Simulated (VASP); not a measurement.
Ti2AlC, 8 atoms in the cell. Symmetry: P6_3/mmc, No. 194, hexagonal system. The conventional cell has a = 3.057 Å, b = 3.057 Å, c = 13.686 Å, α = 90.00°, β = 90.00°, γ = 120.00°. Ti (site symmetry 3m) is surrounded by 3 C at 2.11 Å. Al (site symmetry -6m2) has 6 Ti at 2.88 Å and 6 Al at 3.06 Å as nearest neighbours. C (site symmetry -3m) has 6 Ti at 2.11 Å as nearest neighbours. The cell comes from a database or a generator and needn't be the stable form of this composition.

- Program: VASP 6.6.1
- Task: core levels
- Functional: LDA
- Potentials or basis: VASP PAW LDA potentials, release 64 (Ti_sv, Al, C)
- Cutoff: 520 eV
- k mesh: 11 × 11 × 3
- Occupations: methfessel-paxton, width 0.1 eV
- Spin: no spin polarisation
- Further INCAR settings: ALGO = Normal; EDIFF = 1e-06; NELECT = 63.0

Potentials or basis: VASP PAW LDA potentials, release 64 (Ti_sv, Al, C).

The run is started by

```console
$ cat potpaw_LDA.64/Ti_sv/POTCAR potpaw_LDA.64/Ti_sv/POTCAR potpaw_LDA.64/Al/POTCAR potpaw_LDA.64/C/POTCAR > POTCAR
$ mpirun -np 4 vasp_std > vasp.out
```

Hardware: 4 MPI ranks on Intel(R) Xeon(R) 6975P-C (Granite Rapids), on a shared host.

Question: How long does it take, and how much memory?

Answer: It took 34 s on 4 MPI ranks on Intel(R) Xeon(R) 6975P-C (Granite Rapids), on a shared host, peak memory 0.3 GiB a rank. Counts: scf iterations 24, k points 42.
